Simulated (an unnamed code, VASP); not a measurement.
# KTaO3 in two plane-wave programs, part 2 of 3

Wanted: the spread between two codes on one cell, functional and k mesh. The cell is taken from a series of VASP runs on this material, whose earlier steps may have relaxed, scaled or displaced it; both programs get it as it stands.

VASP 6.6.1 and the unnamed code.

So far: Starting point; VASP: zone-centre phonons, LDA.

## Step 2: VASP: zone-centre phonons, LDA (continued)

Level of this step: LDA; plane waves and PAW (Ta_pv, K_sv, O) (VASP).

OUTCAR, selected parts (step 2):

```text
ion  position               nearest neighbor table
   1  0.000  0.000  0.000-   3 1.98   4 1.98   5 1.98   3 1.98   4 1.98   5 1.98   2 3.43   2 3.43
                             2 3.43   2 3.43   2 3.43   2 3.43   2 3.43   2 3.43
   2  0.500  0.500  0.500-   3 2.80   4 2.80   5 2.80   4 2.80   5 2.80   3 2.80   5 2.80   5 2.80
                             3 2.80   4 2.80   4 2.80   3 2.80   1 3.43   1 3.43   1 3.43   1 3.43
   3  0.000  0.000  0.500-   1 1.98   1 1.98   2 2.80   2 2.80   2 2.80   2 2.80
   4  0.000  0.500  0.000-   1 1.98   1 1.98   2 2.80   2 2.80   2 2.80   2 2.80
   5  0.500  0.000  0.000-   1 1.98   1 1.98   2 2.80   2 2.80   2 2.80   2 2.80

  LATTYP: Found a simple cubic cell.
 ALAT       =     3.9600151627

 Subroutine GETGRP returns: Found 48 space group operations
 (whereof 48 operations were pure point group operations)

The static configuration has the point symmetry O_h .

 Found     20 irreducible k-points:

   k-points           NKPTS =     20   k-points in BZ     NKDIM =     20   number of bands    NBANDS=     25

   dimension x,y,z NGX =    30 NGY =   30 NGZ =   30
   dimension x,y,z NGXF=    60 NGYF=   60 NGZF=   60

   ENCUT  =  520.0 eV  38.22 Ry    6.18 a.u.   7.36  7.36  7.36*2*pi/ulx,y,z

   NELECT =      38.0000    total number of electrons

 k-points in reciprocal lattice and weights: Automatic mesh
   0.00000000  0.00000000  0.00000000       0.005
   0.16666667  0.00000000  0.00000000       0.028
   0.33333333  0.00000000  0.00000000       0.028
   0.50000000  0.00000000  0.00000000       0.014
   0.16666667  0.16666667  0.00000000       0.056
   0.33333333  0.16666667  0.00000000       0.111
   0.50000000  0.16666667  0.00000000       0.056
   0.33333333  0.33333333  0.00000000       0.056
   0.50000000  0.33333333  0.00000000       0.056
[...]
0.50000000  0.50000000  0.33333333       0.028
   0.50000000  0.50000000  0.50000000       0.005

 average (electrostatic) potential at core
       1 -40.9874       2 -32.0184       3 -72.8629       4 -72.8629       5 -72.8629

  Total       -0.0004288     -0.0004288     -0.0004288     -0.0000000     -0.0000000      0.0000000
  in kB       -0.0110619     -0.0110619     -0.0110619     -0.0000000     -0.0000000      0.0000000
  external PRESSURE =      -0.0110619 kB  Pullay stress =       0.0000000 kB

  energy-cutoff  :      520.00
  volume of cell :       62.10
      direct lattice vectors                 reciprocal lattice vectors
     3.960015163  0.000000000  0.000000000     0.252524286  0.000000000  0.000000000
     0.000000000  3.960015163  0.000000000     0.000000000  0.252524286  0.000000000
     0.000000000  0.000000000  3.960015163     0.000000000  0.000000000  0.252524286

 POSITION                                       TOTAL-FORCE (eV/Angst)
 -----------------------------------------------------------------------------------
[...]
2     0.00000    -6.60167     0.00000
    3     0.00000    -0.00000    -1.70759
 ion    5
    1    -6.60167     0.00000    -0.00000
    2     0.00000    -1.70759     0.00000
    3    -0.00000     0.00000    -1.70759

 Eigenvectors and eigenvalues of the dynamical matrix
 ----------------------------------------------------

   1 f  =   16.688126 THz   104.854586 2PiTHz  556.655955 cm-1    69.016511 meV
             X         Y         Z           dx          dy          dz
      0.000000  0.000000  0.000000    -0.041521   -0.004751    0.000000
      1.980008  1.980008  1.980008    -0.012594   -0.001441    0.000000
      0.000000  0.000000  1.980008    -0.350306   -0.040082    0.000000
      0.000000  1.980008  0.000000    -0.350306    0.098411    0.000000
      1.980008  0.000000  0.000000     0.860097   -0.040082   -0.000000

   2 f  =   16.688126 THz   104.854586 2PiTHz  556.655955 cm-1    69.016511 meV
             X         Y         Z           dx          dy          dz
      0.000000  0.000000  0.000000     0.004751   -0.041521    0.000000
      1.980008  1.980008  1.980008     0.001441   -0.012594    0.000000
      0.000000  0.000000  1.980008     0.040082   -0.350306   -0.000000
      0.000000  1.980008  0.000000     0.040082    0.860097    0.000000
      1.980008  0.000000  0.000000    -0.098411   -0.350306    0.000000

   3 f  =   16.688126 THz   104.854586 2PiTHz  556.655955 cm-1    69.016511 meV
             X         Y         Z           dx          dy          dz
      0.000000  0.000000  0.000000     0.000000   -0.000000   -0.041792
      1.980008  1.980008  1.980008     0.000000   -0.000000   -0.012676
      0.000000  0.000000  1.980008     0.000000   -0.000000    0.865709
      0.000000  1.980008  0.000000     0.000000    0.000000   -0.352591
      1.980008  0.000000  0.000000    -0.000000   -0.000000   -0.352591

   4 f  =    7.300496 THz    45.870369 2PiTHz  243.518335 cm-1    30.192412 meV
             X         Y         Z           dx          dy          dz
      0.000000  0.000000  0.000000    -0.000000   -0.000000    0.000000
      1.980008  1.980008  1.980008     0.000000    0.000000   -0.000000
      0.000000  0.000000  1.980008     0.008349   -0.086402   -0.000000
      0.000000  1.980008  0.000000    -0.008349   -0.000000   -0.701758
      1.980008  0.000000  0.000000    -0.000000    0.086402    0.701758

   5 f  =    7.300496 THz    45.870369 2PiTHz  243.518335 cm-1    30.192412 meV
             X         Y         Z           dx          dy          dz
      0.000000  0.000000  0.000000     0.000000    0.000000   -0.000000
      1.980008  1.980008  1.980008    -0.000000    0.000000   -0.000000
      0.000000  0.000000  1.980008     0.682777    0.183323    0.000000
      0.000000  1.980008  0.000000    -0.682777   -0.000000   -0.014448
      1.980008  0.000000  0.000000     0.000000   -0.183323    0.014448

   6 f  =    7.300496 THz    45.870369 2PiTHz  243.518335 cm-1    30.192412 meV
             X         Y         Z           dx          dy          dz
      0.000000  0.000000  0.000000     0.000000    0.000000   -0.000000
      1.980008  1.980008  1.980008     0.000000   -0.000000    0.000000
      0.000000  0.000000  1.980008    -0.183702    0.677442    0.000000
      0.000000  1.980008  0.000000     0.183702   -0.000000   -0.085594
      1.980008  0.000000  0.000000    -0.000000   -0.677442    0.085594

   7 f  =    5.452081 THz    34.256434 2PiTHz  181.861841 cm-1    22.547984 meV
             X         Y         Z           dx          dy          dz
      0.000000  0.000000  0.000000     0.006956   -0.019957   -0.230854
      1.980008  1.980008  1.980008    -0.027084    0.077700    0.898812
      0.000000  0.000000  1.980008     0.006689   -0.019191   -0.178811
      0.000000  1.980008  0.000000     0.006689   -0.015458   -0.221990
      1.980008  0.000000  0.000000     0.005388   -0.019191   -0.221990

   8 f  =    5.452081 THz    34.256434 2PiTHz  181.861841 cm-1    22.547984 meV
             X         Y         Z           dx          dy          dz
      0.000000  0.000000  0.000000    -0.227309   -0.045411   -0.002924
      1.980008  1.980008  1.980008     0.885011    0.176804    0.011384
      0.000000  0.000000  1.980008    -0.218581   -0.043667   -0.002265
      0.000000  1.980008  0.000000    -0.218581   -0.035174   -0.002812
      1.980008  0.000000  0.000000    -0.176065   -0.043667   -0.002812

   9 f  =    5.452081 THz    34.256434 2PiTHz  181.861841 cm-1    22.547984 meV
             X         Y         Z           dx          dy          dz
      0.000000  0.000000  0.000000     0.044970   -0.226451    0.020931
      1.980008  1.980008  1.980008    -0.175088    0.881667   -0.081494
      0.000000  0.000000  1.980008     0.043243   -0.217756    0.016213
      0.000000  1.980008  0.000000     0.043243   -0.175400    0.020128
      1.980008  0.000000  0.000000     0.034832   -0.217756    0.020128

  10 f  =    3.048104 THz    19.151804 2PiTHz  101.673815 cm-1    12.605941 meV
             X         Y         Z           dx          dy          dz
      0.000000  0.000000  0.000000     0.065081   -0.049372    0.514407
      1.980008  1.980008  1.980008    -0.024962    0.018937   -0.197303
      0.000000  0.000000  1.980008    -0.064374    0.048835   -0.392523
      0.000000  1.980008  0.000000    -0.064374    0.037674   -0.508815
      1.980008  0.000000  0.000000    -0.049661    0.048835   -0.508815

  11 f  =    3.048104 THz    19.151804 2PiTHz  101.673815 cm-1    12.605941 meV
             X         Y         Z           dx          dy          dz
      0.000000  0.000000  0.000000    -0.299000   -0.426470   -0.003103
      1.980008  1.980008  1.980008     0.114683    0.163574    0.001190
      0.000000  0.000000  1.980008     0.295750    0.421834    0.002368
      0.000000  1.980008  0.000000     0.295750    0.325422    0.003070
      1.980008  0.000000  0.000000     0.228155    0.421834    0.003070

  12 f  =    3.048104 THz    19.151804 2PiTHz  101.673815 cm-1    12.605941 meV
             X         Y         Z           dx          dy          dz
      0.000000  0.000000  0.000000     0.421487   -0.294912   -0.081630
      1.980008  1.980008  1.980008    -0.161663    0.113115    0.031310
      0.000000  0.000000  1.980008    -0.416905    0.291706    0.062289
      0.000000  1.980008  0.000000    -0.416905    0.225035    0.080743
      1.980008  0.000000  0.000000    -0.321619    0.291706    0.080743

  13 f/i=    0.011648 THz     0.073189 2PiTHz    0.388548 cm-1     0.048174 meV
             X         Y         Z           dx          dy          dz
      0.000000  0.000000  0.000000     0.132551    0.077643    0.805995
      1.980008  1.980008  1.980008     0.061578    0.036070    0.374437
      0.000000  0.000000  1.980008     0.039757    0.023288    0.241314
      0.000000  1.980008  0.000000     0.039757    0.023246    0.241749
      1.980008  0.000000  0.000000     0.039686    0.023288    0.241749

  14 f/i=    0.011648 THz     0.073189 2PiTHz    0.388548 cm-1     0.048174 meV
             X         Y         Z           dx          dy          dz
      0.000000  0.000000  0.000000     0.364754   -0.734890    0.010807
      1.980008  1.980008  1.980008     0.169452   -0.341404    0.005021
      0.000000  0.000000  1.980008     0.109404   -0.220422    0.003236
      0.000000  1.980008  0.000000     0.109404   -0.220025    0.003241
      1.980008  0.000000  0.000000     0.109207   -0.220422    0.003241

  15 f/i=    0.011648 THz     0.073189 2PiTHz    0.388548 cm-1     0.048174 meV
             X         Y         Z           dx          dy          dz
      0.000000  0.000000  0.000000     0.722918    0.356559   -0.153236
      1.980008  1.980008  1.980008     0.335842    0.165645   -0.071188
      0.000000  0.000000  1.980008     0.216831    0.106946   -0.045879
      0.000000  1.980008  0.000000     0.216831    0.106753   -0.045961
      1.980008  0.000000  0.000000     0.216441    0.106946   -0.045961

 MACROSCOPIC STATIC DIELECTRIC TENSOR IONIC CONTRIBUTION
 ------------------------------------------------------
         158.925377     0.000000     0.000000
           0.000000   158.925377    -0.000000
           0.000000    -0.000000   158.925377
 ------------------------------------------------------

 ELASTIC MODULI CONTR FROM IONIC RELAXATION (kBar)
 Direction    XX          YY          ZZ          XY          YZ          ZX
 --------------------------------------------------------------------------------
 XX           0.0000      0.0000      0.0000      0.0000      0.0000      0.0000
 YY           0.0000      0.0000      0.0000      0.0000      0.0000      0.0000
 ZZ           0.0000      0.0000      0.0000      0.0000      0.0000      0.0000
 XY           0.0000      0.0000      0.0000      0.0000      0.0000      0.0000
 YZ           0.0000      0.0000      0.0000      0.0000      0.0000      0.0000
 ZX           0.0000      0.0000      0.0000      0.0000      0.0000      0.0000
 --------------------------------------------------------------------------------

 PIEZOELECTRIC TENSOR IONIC CONTR  for field in x, y, z        (C/m^2)
          XX          YY          ZZ          XY          YZ          ZX
  --------------------------------------------------------------------------------
  x     0.00000     0.00000     0.00000     0.00000     0.00000     0.00000
  y     0.00000     0.00000     0.00000     0.00000     0.00000     0.00000
  z     0.00000     0.00000     0.00000     0.00000     0.00000     0.00000
```

Measured cost of the runs behind these results (LDA, KTaO3, 5 atoms, k-mesh 6×6×6), on shared hosts:

| program | run | cutoff | hardware | wall time |
| --- | --- | --- | --- | --- |
| VASP | DFPT phonons and dielectric response | 520 eV | 4 MPI ranks of AMD EPYC 9R14 (Zen 4) | not given |
| unnamed code | DFPT phonons | 420 eV | 4 threads of Arm Neoverse V1 | 32 s |

[end of part 2 of 3]

[Lines on the potential files, build, host, timing and source positions are cut from VASP's logs without a mark.]

[Logs are printed without paths, hosts, clocks, repeated set-up lines and the standing remarks that a program may print on its own settings, such as how far it seeks lower states.]

[Hosts, paths, dates, database ids (printed as entryN), source tags and the programs' standing remarks are cut or masked in the printed files.]
